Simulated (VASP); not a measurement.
## Si: single point with r2SCAN

The system is Si.

```
Si
1.0
     2.66558    0.00000    0.00000
    -1.33279    2.30846    0.00000
     0.00000    0.00000    4.39361
Si
2
Direct
  0.33333 0.66667 0.25000
  0.66667 0.33333 0.75000
```

This cell differs from its parent crystal: strain +0.000 along x and y, -0.025 along z.

```
Program                : VASP 6.6.1
Task                   : single point
Functional             : r2SCAN
Potentials or basis    : VASP PAW PBE potentials, release 64 (Si)
Cutoff                 : 520 eV
k mesh                 : 24 × 24 × 10
Occupations            : gaussian, width 0.15 eV
Spin                   : no spin polarisation
Dipole correction      : no
Further INCAR settings : ALGO = Normal; EDIFF = 1e-06; NBANDS = 11
```

The pressure is 1.3 GPa. The band gap on the k mesh is zero (bands 4 and 5 overlap by 13.69 eV).

Stress tensor (GPa, compression positive):
```
0.13 0.00 0.00
0.00 0.13 0.00
0.00 0.00 3.77
```

Levels at points of the mesh, in eV from the Fermi level:
```
           k point  band 1  band 2  band 3  band 4  band 5  band 6  band 7  band 8  band 9
(0.00, 0.00, 0.00)  -16.04   -8.36   -7.99    9.47    9.47   10.74   10.74   12.26   12.80
(0.50, 0.00, 0.00)   -9.19   -8.63   -1.93   -1.72   -1.07   -0.22    3.76    6.15    9.90
(0.00, 0.00, 0.50)  -14.05  -14.05    1.23    1.23   11.06   11.06   11.06   11.06   12.61
(0.50, 0.00, 0.50)   -7.35   -7.35   -6.59   -6.59    5.49    5.49    6.71    6.71    7.42
```

It took 4.9 min on 1 thread of Intel Xeon 8259CL, on a shared host, peak memory 0.21 GiB.

Caveat: the cell differs from its parent crystal (strain +0.000 along x and y, -0.025 along z); the PAW data sets were made with another functional, which shifts forces and pressure a little.
